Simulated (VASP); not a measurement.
# LiGa3 (Pm-3m) in VASP: notebook

Runs on LiGa3. Level: PBEsol. Tasks: single point.

All numbers are computed with VASP 6.6.1; they aren't measurements. Logs are shortened: lines on timing, memory, paths and dates and some standing lists are left out, and cuts for length are marked.

### Step 1. The cell of the first run

The structure is cubic, space group Pm-3m (No. 221). The conventional cell has a = 3.931 Å, b = 3.931 Å, c = 3.931 Å, α = 90.00°, β = 90.00°, γ = 90.00°. Li (site symmetry m-3m) has 12 Ga at 2.78 Å within 3.7 Å. Ga (site symmetry 4/mmm) has 4 Li at 2.78 Å and 8 Ga at 2.78 Å within 3.7 Å.

### Step 2. Single point, PBEsol

Input file INCAR:

```
SYSTEM = LiGa3
PREC = Accurate ; ENCUT = 520
EDIFF = 1E-6 ; ISMEAR = -1
SIGMA = 0.15 ; LREAL = .False.
LASPH = .True. ; NELM = 80
ALGO = Normal ; ISIF = 2
LWAVE = .False. ; LCHARG = .True.
GGA = PS ; LELF = .True.
LVHAR = .True. ; NBANDS = 29
```

Input file KPOINTS:

```
Automatic mesh
0
Gamma
  6 6 6
  0 0 0
```

Input file POSCAR:

```
LiGa3
1.0
    3.9310363729      0.0000000000      0.0000000000
    0.0000000000      3.9310363729      0.0000000000
    0.0000000000      0.0000000000      3.9310363729
Li Ga
1 3
Direct
    0.0000000000      0.0000000000      0.0000000000
    0.5000000000      0.0000000000      0.5000000000
    0.0000000000      0.5000000000      0.5000000000
    0.5000000000      0.5000000000      0.0000000000
```

Potentials or basis: VASP PAW PBE potentials, release 64 (Li_sv, Ga_d).

The run is started by

```sh
> cat potpaw_PBE.64/Li_sv/POTCAR potpaw_PBE.64/Ga_d/POTCAR > POTCAR
> mpirun -np 1 vasp_std > vasp.out
```

OUTCAR:

```text
SYSTEM = LiGa3
   PREC = Accurate
   ENCUT = 520
   EDIFF = 1E-6
   ISMEAR = -1
   LREAL = .False.
   LASPH = .True.
   NELM = 80
   ISIF = 2
   GGA = PS

 ion  position               nearest neighbor table
   1  0.000  0.000  0.000-
   2  0.500  0.000  0.500-   3 2.78   4 2.78   4 2.78   3 2.78   4 2.78   4 2.78   3 2.78   3 2.78

   3  0.000  0.500  0.500-   2 2.78   4 2.78   4 2.78   2 2.78   2 2.78   4 2.78   4 2.78   2 2.78

   4  0.500  0.500  0.000-   2 2.78   3 2.78   2 2.78   3 2.78   2 2.78   2 2.78   3 2.78   3 2.78

  LATTYP: Found a simple cubic cell.
 ALAT       =     3.9310363729

  Lattice vectors:

 A1 = (   3.9310363729,   0.0000000000,   0.0000000000)
 A2 = (   0.0000000000,   3.9310363729,   0.0000000000)
 A3 = (   0.0000000000,   0.0000000000,   3.9310363729)

Analysis of symmetry for initial positions (statically):
=====================================================================
 Subroutine PRICEL returns:
 Original cell was already a primitive cell.

 Routine SETGRP: Setting up the symmetry group for a
 simple cubic supercell.

 Subroutine GETGRP returns: Found 48 space group operations
 (whereof 48 operations were pure point group operations)
 out of a pool of 48 trial point group operations.

The static configuration has the point symmetry O_h .

Analysis of symmetry for dynamics (positions and initial velocities):
=====================================================================
 Subroutine PRICEL returns:
 Original cell was already a primitive cell.

 Routine SETGRP: Setting up the symmetry group for a
 simple cubic supercell.

 Subroutine GETGRP returns: Found 48 space group operations
 (whereof 48 operations were pure point group operations)
 out of a pool of 48 trial point group operations.

The dynamic configuration has the point symmetry O_h .

 Subroutine INISYM returns: Found 48 space group operations
 (whereof 48 operations are pure point group operations),
 and found     1 'primitive' translations

----------------------------------------------------------------------------------------

                                     Primitive cell

  volume of cell :      60.7465

  direct lattice vectors                    reciprocal lattice vectors
     3.931036373  0.000000000  0.000000000     0.254385843  0.000000000  0.000000000
     0.000000000  3.931036373  0.000000000     0.000000000  0.254385843  0.000000000
     0.000000000  0.000000000  3.931036373     0.000000000  0.000000000  0.254385843

  length of vectors
     3.931036373  3.931036373  3.931036373     0.254385843  0.254385843  0.254385843

  position of ions in fractional coordinates (direct lattice)
     0.000000000  0.000000000  0.000000000
     0.500000000  0.000000000  0.500000000
     0.000000000  0.500000000  0.500000000
     0.500000000  0.500000000  0.000000000

  ion indices of the primitive-cell ions
   primitive index   ion index
                 1           1
                 2           2
                 3           3
                 4           4

----------------------------------------------------------------------------------------

 KPOINTS: Automatic mesh

Automatic generation of k-mesh.
 Grid dimensions read from file:
 generate k-points for:    6    6    6

 Generating k-lattice:

  Cartesian coordinates                     Fractional coordinates (reciprocal lattice)
     0.042397640  0.000000000  0.000000000     0.166666667  0.000000000  0.000000000
     0.000000000  0.042397640  0.000000000     0.000000000  0.166666667  0.000000000
     0.000000000  0.000000000  0.042397640     0.000000000  0.000000000  0.166666667

  Length of vectors
     0.042397640  0.042397640  0.042397640

  Shift w.r.t. Gamma in fractional coordinates (k-lattice)
     0.000000000  0.000000000  0.000000000

 Subroutine IBZKPT returns following result:
 ===========================================

 Found     20 irreducible k-points:

 Following reciprocal coordinates:
            Coordinates               Weight
  0.000000  0.000000  0.000000      1.000000
  0.166667  0.000000  0.000000      6.000000
  0.333333  0.000000  0.000000      6.000000
  0.500000  0.000000  0.000000      3.000000
  0.166667  0.166667  0.000000     12.000000
  0.333333  0.166667  0.000000     24.000000
[... 12 lines left out ...]
  0.500000  0.500000  0.333333      6.000000
  0.500000  0.500000  0.500000      1.000000
   k-points           NKPTS =     20   k-points in BZ     NKDIM =     20   number of bands    NBANDS=     29
   number of dos      NEDOS =    301   number of ions     NIONS =      4
   total plane-waves  NPLWV =  27000
   dimension x,y,z NGX =    30 NGY =   30 NGZ =   30
   dimension x,y,z NGXF=    60 NGYF=   60 NGZF=   60
   ions per type =               1   3
   NGX,Y,Z   is equivalent  to a cutoff of  12.69, 12.69, 12.69 a.u.
   NGXF,Y,Z  is equivalent  to a cutoff of  25.37, 25.37, 25.37 a.u.
 SYSTEM =  LiGa3
   PREC   = accura    normal or accurate (medium, high low for compatibility)
   ISTART =      0    job   : 0-new  1-cont  2-samecut
   ICHARG =      2    charge: 1-file 2-atom 10-const
   ISPIN  =      1    spin polarized calculation?
   LNONCOLLINEAR =      F non collinear calculations
   LSORBIT =      F    spin-orbit coupling
   LASPH  =      T    aspherical Exc in radial PAW
   ENCUT  =  520.0 eV  38.22 Ry    6.18 a.u.   7.31  7.31  7.31*2*pi/ulx,y,z
   NELM   =     80;   NELMIN=  2; NELMDL= -5     # of ELM steps
   EDIFF  = 0.1E-05   stopping-criterion for ELM
   LREAL  =      F    real-space projection
   EDIFFG = 0.1E-04   stopping-criterion for IOM
   NSW    =      0    number of steps for IOM
   IBRION =     -1    ionic relax: 0-MD 1-quasi-New 2-CG
   NFREE  =      0    steps in history (QN), initial steepest desc. (CG)
   ISIF   =      2    stress and relaxation
   ISYM   =      2    0-nonsym 1-usesym 2-fastsym
   POTIM  = 0.5000    time-step for ionic-motion
   TEBEG  =    0.0;   TEEND  =   0.0 temperature during run
   PSTRESS=    0.0 pullay stress
   NELECT =      42.0000    total number of electrons
   NUPDOWN=      -1.0000    fix difference up-down
   EMIN   =  10.00;   EMAX   =-10.00  energy-range for DOS
   EFERMI =   0.00;   METHOD = LEGACY
   ISMEAR =    -1;   SIGMA  =   0.15  broadening in eV -4-tet -1-fermi 0-gaus
   EFERMI_NEDOS =   21; number of points for ismear=-14 and -15
   IALGO  =     38    algorithm
   IMIX   =      4    mixing-type and parameters
     AMIX     =   0.40;   BMIX     =  1.00
     AMIX_MAG =   1.60;   BMIX_MAG =  1.00
  volume/ion in A,a.u.               =      15.19       102.48
  Fermi-wavevector in a.u.,A,eV,Ry     =   1.447608  2.735582 28.511932  2.095568
  Thomas-Fermi vector in A             =   2.565543
   LORBIT       =      0    0 simple, 1 ext, 2 COOP (PROOUT), +10 PAW based schemes
   GGA     = PS    functional components
   LHFCALC =     F    Hartree Fock is set to
   AEXX    =    0.0000 exact exchange contribution
   IVDW    =     0    specifies the selected vdW correction
   LEPSILON=     F    determine dielectric tensor
   LRPA    =     F    only Hartree local field effects (RPA)
 non-spin polarized calculation
  energy-cutoff  :      520.00
  volume of cell :       60.75
 maximum number of plane-waves:      1659
 NGX is ok and might be reduce to    30
   NGX = 15   NGY = 15   NGZ = 15

 number of electron      41.9999959 magnetization

 Free energy of the ion-electron system (eV)
  ---------------------------------------------------
  ext. energy  EPLUGINS =         0.00000000
  ---------------------------------------------------
  free energy    TOTEN  =       -12.75658939 eV

  energy without entropy =      -12.61584552  energy(sigma->0) =      -12.68621746

 E-fermi :   6.0807     XC(G=0): -11.2329

 val. band max:        6.0476779188   @ k =   0.5000   0.3333   0.1667
 cond. band min:       6.0920358394   @ k =   0.5000   0.1667   0.1667
 fundamental gap:      0.0443579206
 Fermi energy:         6.0806865962

 k-point     1 :       0.0000    0.0000    0.0000
  band No.  band energies     occupation
      1     -39.6942      2.00000
      2      -9.2417      2.00000
      3      -9.2005      2.00000
      4      -9.2005      2.00000
      5      -9.2005      2.00000
      6      -9.0525      2.00000
[... 21 lines left out ...]
     28      13.3606      0.00000
     29      13.3606      0.00000

 k-point     2 :       0.1667    0.0000    0.0000
  band No.  band energies     occupation
      1     -39.6942      2.00000
      2      -9.2101      2.00000
      3      -9.1929      2.00000
      4      -9.1685      2.00000
      5      -9.1685      2.00000
      6      -9.0457      2.00000
[... 21 lines left out ...]
     28      13.2288      0.00000
     29      13.2288      0.00000

 k-point     3 :       0.3333    0.0000    0.0000
  band No.  band energies     occupation
      1     -39.6938      2.00000
      2      -9.1764      2.00000
      3      -9.1358      2.00000
      4      -9.0792      2.00000
      5      -9.0792      2.00000
      6      -9.0286      2.00000
[... 21 lines left out ...]
     28      14.0106      0.00000
     29      14.0106      0.00000

 k-point     4 :       0.5000    0.0000    0.0000
  band No.  band energies     occupation
      1     -39.6938      2.00000
      2      -9.1676      2.00000
      3      -9.0912      2.00000
      4      -9.0076      2.00000
      5      -8.9812      2.00000
      6      -8.9812      2.00000
[... 469 lines left out ...]
     28      16.0244      0.00000
     29      17.0225      0.00000

 k-point    19 :       0.5000    0.5000    0.3333
  band No.  band energies     occupation
      1     -39.6930      2.00000
      2      -9.0980      2.00000
      3      -9.0964      2.00000
      4      -9.0964      2.00000
      5      -9.0726      2.00000
      6      -9.0085      2.00000
[... 21 lines left out ...]
     28      17.8034      0.00000
     29      18.2652      0.00000

 k-point    20 :       0.5000    0.5000    0.5000
  band No.  band energies     occupation
      1     -39.6929      2.00000
      2      -9.1170      2.00000
      3      -9.1170      2.00000
      4      -9.1170      2.00000
      5      -9.0912      2.00000
      6      -9.0134      2.00000
[... 21 lines left out ...]
     28      18.6082      0.00000
     29      18.6083      0.00000

------------------------ aborting loop because EDIFF is reached ----------------------------------------

  FORCE on cell =-STRESS in cart. coord.  units (eV):
  Direction    XX          YY          ZZ          XY          YZ          ZX
  --------------------------------------------------------------------------------------
  -------------------------------------------------------------------------------------
  Total        1.3312931      1.3312931      1.3312931      0.0000000     -0.0000000     -0.0000000
  in kB       35.1126073     35.1126073     35.1126073      0.0000000     -0.0000000     -0.0000000
  external PRESSURE =      35.1126073 kB  Pullay stress =       0.0000000 kB

 VOLUME and BASIS-vectors are now :
 -----------------------------------------------------------------------------
  energy-cutoff  :      520.00
  volume of cell :       60.75
      direct lattice vectors                 reciprocal lattice vectors
     3.931036373  0.000000000  0.000000000     0.254385843  0.000000000  0.000000000
     0.000000000  3.931036373  0.000000000     0.000000000  0.254385843  0.000000000
     0.000000000  0.000000000  3.931036373     0.000000000  0.000000000  0.254385843

 POSITION                                       TOTAL-FORCE (eV/Angst)
 -----------------------------------------------------------------------------------
      0.00000      0.00000      0.00000         0.000000      0.000000      0.000000
      1.96552      0.00000      1.96552         0.000000      0.000000      0.000000
      0.00000      1.96552      1.96552         0.000000      0.000000      0.000000
      1.96552      1.96552      0.00000         0.000000      0.000000      0.000000
 -----------------------------------------------------------------------------------
    total drift:                                0.000000      0.000000     -0.000000

  FREE ENERGIE OF THE ION-ELECTRON SYSTEM (eV)
  ---------------------------------------------------
  free  energy   TOTEN  =       -12.7565893897 eV

  energy  without entropy=      -12.6158455240  energy(sigma->0) =      -12.68621746
```

Wall time 28 s (1 thread of Intel Xeon 8481C, shared host); peak memory 0.18 GiB.

What came out:

```yaml
Free_energy: -12.7566 eV
Band_gap_on_the_k_mesh: zero (bands 21 and 22 overlap by 6.12 eV)
```

Caveat: the cutoff is under 1.25 times the usual one of these potentials, so pressure, stress and relaxed cells hold a basis-set (Pulay) error; the PAW data sets were made with another functional, which shifts forces and pressure a little.

### Step 3. Single point, PBEsol

This run uses another cell than the first one, of 18.56 Å³/atom.

Input file INCAR:

```
PREC = Accurate
ENCUT = 520
EDIFF = 1E-6
ISMEAR = -1
SIGMA = 0.15
LREAL = False
LASPH = True
NELM = 100
ALGO = Normal
ISIF = 2
LWAVE = False
LCHARG = False
GGA = PS
NBANDS = 29
```

Input file KPOINTS:

```
Automatic mesh
0
Gamma
  6 6 6
```

Input file POSCAR:

```
LiGa3
1.0
    4.2029780395      0.0000000000      0.0000000000
    0.0000000000      4.2029780395      0.0000000000
    0.0000000000      0.0000000000      4.2029780395
Li Ga
1 3
Direct
    0.0000000000      0.0000000000      0.0000000000
    0.5000000000      0.0000000000      0.5000000000
    0.0000000000      0.5000000000      0.5000000000
    0.5000000000      0.5000000000      0.0000000000
```

Potentials or basis: VASP PAW PBE potentials, release 64 (Li_sv, Ga_d).

The run is started by

```sh
> cat potpaw_PBE.64/Li_sv/POTCAR potpaw_PBE.64/Ga_d/POTCAR > POTCAR
> mpirun -np 1 vasp_std > vasp.out
```

Run time: 29 s. Hardware: 1 thread of Intel Xeon 8481C, shared host; peak memory 0.19 GiB.

It converged, with:

```
Free energy            : -12.6125 eV
Band gap on the k mesh : zero (bands 21 and 22 overlap by 4.98 eV)
```

Levels at points of the mesh, in eV from the Fermi level:
```
           k point  band 17  band 18  band 19  band 20  band 21  band 22  band 23  band 24  band 25  band 26
(0.00, 0.00, 0.00)    -9.99    -2.06    -2.06    -1.71    -1.71    -1.71     3.03     5.39     5.39     5.39
(0.50, 0.00, 0.00)    -8.53    -7.15    -1.22     0.05     0.05     1.26     1.26     1.93     2.42     3.18
(0.50, 0.50, 0.00)    -6.62    -6.15    -6.15    -3.18     2.13     2.26     2.48     2.48     3.02     3.02
(0.50, 0.50, 0.50)    -4.77    -4.77    -4.77    -3.91    -2.86    -2.86    -2.86     2.28    10.10    10.10
```

Caveat: the cutoff is under 1.25 times the usual one of these potentials, so pressure, stress and relaxed cells hold a basis-set (Pulay) error; the PAW data sets were made with another functional, which shifts forces and pressure a little.

### Step 4. Single point, PBEsol

This run uses another cell than the first one, of 16.45 Å³/atom.

Input file INCAR:

```
SYSTEM = LiGa3
  PREC = Accurate
  ENCUT = 520
  EDIFF = 1E-6
  ISMEAR = -1
  SIGMA = 0.15
  LREAL = .False.
  LASPH = .True.
  NELM = 80
  ALGO = Normal
  ISIF = 2
  LWAVE = .False.
  LCHARG = .False.
  GGA = PS
  NBANDS = 29
```

Input file KPOINTS:

```
Automatic mesh
0
Gamma
  6 6 6
  0 0 0
```

Input file POSCAR:

```
LiGa3
1.0
    4.0373316932      0.0000000000      0.0000000000
    0.0000000000      4.0373316932      0.0000000000
    0.0000000000      0.0000000000      4.0373316932
Li Ga
1 3
Direct
    0.0000000000      0.0000000000      0.0000000000
    0.5000000000      0.0000000000      0.5000000000
    0.0000000000      0.5000000000      0.5000000000
    0.5000000000      0.5000000000      0.0000000000
```

The run is started by

```sh
> cat potpaw_PBE.64/Li_sv/POTCAR potpaw_PBE.64/Ga_d/POTCAR > POTCAR
> mpirun -np 1 vasp_std > vasp.out
```

It took 20 s on 1 thread of Intel Xeon 8481C, shared host; peak memory 0.18 GiB.

Results (log left out):

```
Free energy            : -12.7906 eV
Band gap on the k mesh : zero (bands 21 and 22 overlap by 5.70 eV)
```

Levels at points of the mesh, in eV from the Fermi level:
```csv
k point,band 17,band 18,band 19,band 20,band 21,band 22,band 23,band 24,band 25,band 26
"(0.00, 0.00, 0.00)",-10.83,-2.07,-2.07,-2.07,-1.78,-1.78,3.12,5.87,5.87,5.87
"(0.50, 0.00, 0.00)",-9.23,-7.74,-0.68,-0.10,-0.10,1.19,1.19,1.91,2.40,3.82
"(0.50, 0.50, 0.00)",-7.17,-6.57,-6.57,-3.64,2.34,2.52,2.59,2.59,3.41,3.41
"(0.50, 0.50, 0.50)",-4.86,-4.86,-4.86,-4.52,-3.36,-3.36,-3.36,2.39,11.20,11.20
```

Caveat: the cutoff is under 1.25 times the usual one of these potentials, so pressure, stress and relaxed cells hold a basis-set (Pulay) error; the PAW data sets were made with another functional, which shifts forces and pressure a little.

### Step 5. Single point, PBEsol

This run uses another cell than the first one, of 16.87 Å³/atom.

Input file INCAR:

```
SYSTEM = LiGa3
ALGO     = Normal         ! electronic algorithm
EDIFF    = 1E-6           ! SCF threshold, eV
ENCUT    = 520            ! plane-wave cutoff, eV
GGA      = PS             ! functional
ISIF     = 2              ! what is computed and relaxed
ISMEAR   = -1             ! smearing method
LASPH    = .True.         ! aspherical terms in the spheres
LCHARG   = .True.         ! write CHGCAR
LELF     = .True.         ! ELF
LREAL    = .False.        ! projectors in reciprocal space
LVHAR    = .True.       
LWAVE    = .False.        ! write WAVECAR
NBANDS   = 29             ! bands
NELM     = 80             ! most SCF steps
PREC     = Accurate       ! precision mode
SIGMA    = 0.15           ! smearing width, eV
```

Input file KPOINTS:

```
k-points
0
Gamma
  6 6 6
  0 0 0
```

Input file POSCAR:

```
LiGa3
1.0
    4.0715480000      0.0000000000      0.0000000000
    0.0000000000      4.0715480000      0.0000000000
    0.0000000000      0.0000000000      4.0715480000
Li Ga
1 3
Direct
    0.0000000000      0.0000000000      0.0000000000
    0.5000000000      0.0000000000      0.5000000000
    0.0000000000      0.5000000000      0.5000000000
    0.5000000000      0.5000000000      0.0000000000
```

The run is started by

```sh
> cat potpaw_PBE.64/Li_sv/POTCAR potpaw_PBE.64/Ga_d/POTCAR > POTCAR
> mpirun -np 1 vasp_std > vasp.out
```

It took 24 s on 1 thread of Intel Xeon 8481C, shared host; peak memory 0.18 GiB.

Results (log left out):

- Free energy: -12.7738 eV
- Band gap on the k mesh: zero (bands 21 and 22 overlap by 5.57 eV)

Levels at points of the mesh, in eV from the Fermi level:
```tsv
k point	band 19	band 20	band 21	band 22	band 23	band 24
(0.00, 0.00, 0.00)	-1.99	-1.99	-1.84	-1.84	3.10	5.77
(0.50, 0.00, 0.00)	-0.80	-0.07	-0.07	1.20	1.20	1.92
(0.50, 0.50, 0.00)	-6.48	-3.54	2.32	2.43	2.57	2.57
(0.50, 0.50, 0.50)	-4.84	-4.39	-3.25	-3.25	-3.25	2.36
```

Caveat: the cutoff is under 1.25 times the usual one of these potentials, so pressure, stress and relaxed cells hold a basis-set (Pulay) error; the PAW data sets were made with another functional, which shifts forces and pressure a little.

### Step 6. Overview

| cell | gap on the mesh (eV) |
| --- | --- |
| a = 3.931 Å, 4 atoms | none |
| a = 4.203 Å, 4 atoms | none |
| a = 4.037 Å, 4 atoms | none |
| a = 4.072 Å, 4 atoms | none |

Alike in all rows: task single point; level PBEsol; potentials or basis VASP PAW PBE potentials, release 64 (Li_sv, Ga_d); no spin polarisation; k mesh 6 × 6 × 6; cutoff (eV) 520; smearing fermi-dirac 0.15 eV.

Caveats: the cutoff is under 1.25 times the usual one of these potentials, so pressure, stress and relaxed cells hold a basis-set (Pulay) error; the PAW data sets were made with another functional, which shifts forces and pressure a little.

Total energies depend on the potentials used, so only differences within one code and one set of settings carry meaning.

The gap in the log of VASP goes by the Fermi energy; the results here count the filled bands.